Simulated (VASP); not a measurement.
# Hf6TiO16 (a cell with a defect) in VASP: a series of runs, part 2 of 2

VASP 6.6.1.

## 4. Single point, PBE

INCAR reads:

```
PREC = Accurate
ENCUT = 520
EDIFF = 1E-6
ISMEAR = -1
SIGMA = 0.01
LREAL = False
LASPH = True
NELM = 120
ALGO = Normal
ISIF = 2
LWAVE = False
LCHARG = False
GGA = PE
NBANDS = 101
NELECT = 172.0
GGA_COMPAT = False
```

KPOINTS reads:

```
Automatic mesh
0
Gamma
  2 2 2
  0.5 0.5 0.5
```

POSCAR reads:

```
Hf6TiO16
1.0
   -0.8929106200      5.2124939800      5.2775973300
    4.2687115500      0.0000000000      5.2725637200
    5.1616221700      5.2124939800     -0.0050336100
Hf Ti O
6 1 16
Direct
    0.4527432700      0.2636072500      0.0221868700
    0.9485465800      0.7541819700      0.5115368900
    0.0204310200      0.7692389300      0.9440097900
    0.0899126500      0.2113957700      0.4885690400
    0.5583756000      0.7342456300      0.9702901100
    0.9844244600      0.2183339400      0.0635738000
    0.5362700300      0.6817863700      0.5147193000
    0.1383369000      0.8284003700      0.6227177100
    0.6619385700      0.3457230600      0.0630824200
    0.1060197300      0.4093675200      0.1349075600
    0.6185088400      0.8467037000      0.6458449600
    0.3263794400      0.6604729500      0.9674581800
    0.9162763000      0.1223163900      0.3855908400
    0.3968017000      0.0518129000      0.3498635000
    0.9074398600      0.5770396800      0.8640367300
    0.3103886300      0.0392536500      0.0215765900
    0.8196271400      0.5091803700      0.5158099100
    0.0517409900      0.1161322100      0.8055078600
    0.5791740400      0.6397148600      0.2744491600
    0.1863897800      0.4713014000      0.4595122400
    0.7041012200      0.9804378800      0.9301556000
    0.4571083300      0.4335538500      0.7120300300
    0.9341145800      0.8830401600      0.1993219400
```

Potentials or basis: VASP PAW PBE potentials, release 64 (Hf_pv, Ti_sv, O).

Launch:

```bash
> cat potpaw_PBE.64/Hf_pv/POTCAR potpaw_PBE.64/Ti_sv/POTCAR potpaw_PBE.64/O/POTCAR > POTCAR
> mpirun -np 1 vasp_std > vasp.out
```

OUTCAR:

```text
PREC = Accurate
   ENCUT = 520
   EDIFF = 1E-6
   ISMEAR = -1
   LREAL = False
   LASPH = True
   NELM = 120
   ISIF = 2
   GGA = PE
   NELECT = 172.0

 ion  position               nearest neighbor table
   1  0.453  0.264  0.022-  22 2.04   9 2.05  21 2.09  14 2.17  10 2.22  16 2.23  12 2.29   4 3.37
                             3 3.44   5 3.46   5 3.47   6 3.53
   2  0.949  0.754  0.512-  20 1.96  23 2.09  11 2.13  13 2.17   8 2.22  17 2.27  15 2.27   7 3.33
                             4 3.38   6 3.42   5 3.43   3 3.48   4 3.64
   3  0.020  0.769  0.944-   8 2.07  23 2.08  12 2.10  21 2.12  10 2.14  18 2.20  15 2.21   6 3.39
                             4 3.41   1 3.44   2 3.48   5 3.49   6 3.56
   4  0.090  0.211  0.489-  14 2.04  18 2.05  17 2.09  20 2.10  13 2.14   8 2.23  10 2.32   1 3.37
                             2 3.38   3 3.41   6 3.49   2 3.64
   5  0.558  0.734  0.970-  12 2.03  11 2.07  16 2.08  19 2.08   9 2.22  15 2.23  21 2.26   2 3.43
                             1 3.46   6 3.46   1 3.47   3 3.49
   6  0.984  0.218  0.064-  13 2.06  18 2.09  16 2.10   9 2.14  15 2.15  23 2.19  10 2.21   3 3.39
                             2 3.42   5 3.46   4 3.49   1 3.53   3 3.56
   7  0.536  0.682  0.515-  19 1.78  22 1.83  17 1.87  11 2.15  14 2.17   2 3.33
   8  0.138  0.828  0.623-   3 2.07   2 2.22   4 2.23
   9  0.662  0.346  0.063-   1 2.05   6 2.14   5 2.22
  10  0.106  0.409  0.135-   3 2.14   6 2.21   1 2.22   4 2.32
  11  0.619  0.847  0.646-   5 2.07   2 2.13   7 2.15
  12  0.326  0.660  0.967-   5 2.03   3 2.10   1 2.29
  13  0.916  0.122  0.386-   6 2.06   4 2.14   2 2.17
  14  0.397  0.052  0.350-   4 2.04   1 2.17   7 2.17
  15  0.907  0.577  0.864-   6 2.15   3 2.21   5 2.23   2 2.27
  16  0.310  0.039  0.022-   5 2.08   6 2.10   1 2.23
  17  0.820  0.509  0.516-   7 1.87   4 2.09   2 2.27
  18  0.052  0.116  0.806-   4 2.05   6 2.09   3 2.20
  19  0.579  0.640  0.274-   7 1.78   5 2.08
  20  0.186  0.471  0.460-   2 1.96   4 2.10
  21  0.704  0.980  0.930-   1 2.09   3 2.12   5 2.26
  22  0.457  0.434  0.712-   7 1.83   1 2.04
  23  0.934  0.883  0.199-   3 2.08   2 2.09   6 2.19

  LATTYP: Found a base centered monoclinic cell.
 ALAT       =    10.3232492488
 B/A-ratio  =     1.0098552993
 C/A-ratio  =     0.6571515129
 COS(beta)  =    -0.6284796796

  Lattice vectors:

 A1 = (  -5.1616221700,   5.2124939800,   0.0050336100)
 A2 = (  -5.1616221700,  -5.2124939800,   0.0050336100)
 A3 = (   4.2687115500,   0.0000000000,   5.2725637200)

Analysis of symmetry for initial positions (statically):
=====================================================================
 Subroutine PRICEL returns:
 Original cell was already a primitive cell.

 Routine SETGRP: Setting up the symmetry group for a
 base centered monoclinic supercell.

 Subroutine GETGRP returns: Found  1 space group operations
 (whereof  1 operations were pure point group operations)
 out of a pool of  4 trial point group operations.

The static configuration has the point symmetry C_1 .

Analysis of symmetry for dynamics (positions and initial velocities):
=====================================================================
 Subroutine PRICEL returns:
 Original cell was already a primitive cell.

 Routine SETGRP: Setting up the symmetry group for a
 base centered monoclinic supercell.

 Subroutine GETGRP returns: Found  1 space group operations
 (whereof  1 operations were pure point group operations)
 out of a pool of  4 trial point group operations.
[... 106 lines left out ...]
 -0.250000 -0.250000  0.250000      2.000000
  0.500000  0.250000 -0.000000      2.000000
   k-points           NKPTS =      8   k-points in BZ     NKDIM =      8   number of bands    NBANDS=    101
   number of dos      NEDOS =    301   number of ions     NIONS =     23
   total plane-waves  NPLWV = 156800
   dimension x,y,z NGX =    56 NGY =   50 NGZ =   56
   dimension x,y,z NGXF=   112 NGYF=  100 NGZF=  112
   ions per type =               6   1  16
   NGX,Y,Z   is equivalent  to a cutoff of  12.46, 12.25, 12.69 a.u.
   NGXF,Y,Z  is equivalent  to a cutoff of  24.92, 24.51, 25.38 a.u.
 SYSTEM =  unknown system
   PREC   = accura    normal or accurate (medium, high low for compatibility)
   ISTART =      0    job   : 0-new  1-cont  2-samecut
   ICHARG =      2    charge: 1-file 2-atom 10-const
   ISPIN  =      1    spin polarized calculation?
   LNONCOLLINEAR =      F non collinear calculations
   LSORBIT =      F    spin-orbit coupling
   LASPH  =      T    aspherical Exc in radial PAW
   ENCUT  =  520.0 eV  38.22 Ry    6.18 a.u.  13.89 12.61 13.64*2*pi/ulx,y,z
   NELM   =    120;   NELMIN=  2; NELMDL= -5     # of ELM steps
   EDIFF  = 0.1E-05   stopping-criterion for ELM
   LREAL  =      F    real-space projection
   EDIFFG = 0.1E-04   stopping-criterion for IOM
   NSW    =      0    number of steps for IOM
   IBRION =     -1    ionic relax: 0-MD 1-quasi-New 2-CG
   NFREE  =      0    steps in history (QN), initial steepest desc. (CG)
   ISIF   =      2    stress and relaxation
   ISYM   =      2    0-nonsym 1-usesym 2-fastsym
   POTIM  = 0.5000    time-step for ionic-motion
   TEBEG  =    0.0;   TEEND  =   0.0 temperature during run
   PSTRESS=    0.0 pullay stress
   NELECT =     172.0000    total number of electrons
   NUPDOWN=      -1.0000    fix difference up-down
   EMIN   =  10.00;   EMAX   =-10.00  energy-range for DOS
   EFERMI =   0.00;   METHOD = LEGACY
   ISMEAR =    -1;   SIGMA  =   0.01  broadening in eV -4-tet -1-fermi 0-gaus
   EFERMI_NEDOS =   21; number of points for ismear=-14 and -15
   IALGO  =     38    algorithm
   IMIX   =      4    mixing-type and parameters
     AMIX     =   0.40;   BMIX     =  1.00
     AMIX_MAG =   1.60;   BMIX_MAG =  1.00
  volume/ion in A,a.u.               =      12.35        83.31
  Fermi-wavevector in a.u.,A,eV,Ry     =   1.385188  2.617627 26.106138  1.918747
  Thomas-Fermi vector in A             =   2.509622
   LORBIT       =      0    0 simple, 1 ext, 2 COOP (PROOUT), +10 PAW based schemes
   GGA     = PE    functional components
   LHFCALC =     F    Hartree Fock is set to
   AEXX    =    0.0000 exact exchange contribution
   IVDW    =     0    specifies the selected vdW correction
   LEPSILON=     F    determine dielectric tensor
   LRPA    =     F    only Hartree local field effects (RPA)
 non-spin polarized calculation
  energy-cutoff  :      520.00
  volume of cell :      283.94
 maximum number of plane-waves:      7658
   NGX = 27   NGY = 25   NGZ = 27

 number of electron     172.0000000 magnetization

 Free energy of the ion-electron system (eV)
  ---------------------------------------------------
  ext. energy  EPLUGINS =         0.00000000
  ---------------------------------------------------
  free energy    TOTEN  =      -205.42906928 eV

  energy without entropy =     -205.42906928  energy(sigma->0) =     -205.42906928

 E-fermi :   2.7151     XC(G=0): -10.9210

 val. band max:        2.3978114240   @ k =   0.5000   0.2500   0.5000
 cond. band min:       5.6464874626   @ k =   0.2500  -0.2500   0.2500
 fundamental gap:      3.2486760386
 Fermi energy:         2.7150813729

 k-point     1 :       0.2500    0.2500    0.2500
  band No.  band energies     occupation
      1     -53.9689      2.00000
      2     -30.3305      2.00000
      3     -30.2907      2.00000
      4     -30.1979      2.00000
      5     -27.5347      2.00000
      6     -27.4688      2.00000
[... 797 lines left out ...]
     97       7.9447      0.00000
     98       7.9870      0.00000
 [bands above 98 left out]

------------------------ aborting loop because EDIFF is reached ----------------------------------------

  FORCE on cell =-STRESS in cart. coord.  units (eV):
  Direction    XX          YY          ZZ          XY          YZ          ZX
  --------------------------------------------------------------------------------------
  -------------------------------------------------------------------------------------
  Total       31.8513347     29.4489689     25.7211947      0.5550376      0.5381420     -3.4583076
  in kB      179.7263917    166.1706477    145.1360692      3.1318907      3.0365545    -19.5140690
  external PRESSURE =     163.6777029 kB  Pullay stress =       0.0000000 kB

 VOLUME and BASIS-vectors are now :
 -----------------------------------------------------------------------------
  energy-cutoff  :      520.00
  volume of cell :      283.94
      direct lattice vectors                 reciprocal lattice vectors
    -0.892910620  5.212493980  5.277597330    -0.096792351  0.095923372  0.078363895
     4.268711550  0.000000000  5.272563720     0.096977163 -0.095923372  0.111147536
     5.161622170  5.212493980 -0.005033610     0.096792351  0.095923372 -0.078363895

 POSITION                                       TOTAL-FORCE (eV/Angst)
 -----------------------------------------------------------------------------------
      0.83552      2.47557      3.77917         0.205235     -0.087307     -0.003663
      5.01278      7.61068      8.97994        -0.019070     -0.058792     -0.177668
      8.13804      5.02714      4.15894         0.187966     -0.005191      0.263710
      3.34391      3.01533      1.58666         0.090865      0.097448      0.189475
      7.64397      7.96816      6.81335         0.169216      0.028219     -0.118054
      0.38115      5.46268      6.34626        -0.086189     -0.004947     -0.304303
[... 15 lines left out ...]
      5.11779      6.09413      4.69479        -0.236276      0.280752     -0.025141
      3.96419      5.90803      9.58476        -0.088097      0.151810      0.210004
 -----------------------------------------------------------------------------------
    total drift:                                0.001904     -0.000100      0.000023

  FREE ENERGIE OF THE ION-ELECTRON SYSTEM (eV)
  ---------------------------------------------------
  free  energy   TOTEN  =      -205.4290692801 eV

  energy  without entropy=     -205.4290692801  energy(sigma->0) =     -205.42906928
```

Run time: 13 min. Hardware: 1 thread of Oxide Virtual Turin-like, shared host; peak memory 0.46 GiB.

What came out:

* Free energy: -205.4291 eV
* Largest force: 0.368 eV/Å

Forces on the atoms (eV/Å):
```
Hf   0.205 -0.087 -0.004
Hf  -0.019 -0.059 -0.178
Hf   0.188 -0.005  0.264
Hf   0.091  0.097  0.189
Hf   0.169  0.028 -0.118
Hf  -0.086 -0.005 -0.304
Ti   0.159 -0.112 -0.248
O    0.037 -0.039  0.041
O   -0.088 -0.078  0.223
O   -0.089  0.046  0.001
O    0.043  0.115  0.018
O    0.018  0.130 -0.163
O   -0.018  0.035 -0.002
O   -0.074 -0.074  0.270
O    0.039  0.016  0.044
O    0.003 -0.103  0.169
O    0.027  0.099  0.207
O   -0.057 -0.113 -0.254
O   -0.203 -0.286 -0.060
O    0.012 -0.094 -0.155
O   -0.033  0.056 -0.126
O   -0.236  0.281 -0.025
O   -0.088  0.152  0.210
```

Levels at points of the mesh, in eV from the Fermi level:
| k point | band 83 | band 84 | band 85 | band 86 | band 87 | band 88 | band 89 | band 90 |
| --- | --- | --- | --- | --- | --- | --- | --- | --- |
| (0.25, 0.25, 0.25) | -0.70 | -0.57 | -0.47 | -0.40 | 2.96 | 3.41 | 3.51 | 4.10 |

Caveat: the k points lie up to 0.55 Å⁻¹ apart; the cell carries a net charge on a neutralising background, which shifts energy and pressure; the cell is charged against a uniform background, so pressure and absolute levels hang on convention; spin-orbit coupling is left out, which moves the levels of the heavy elements.
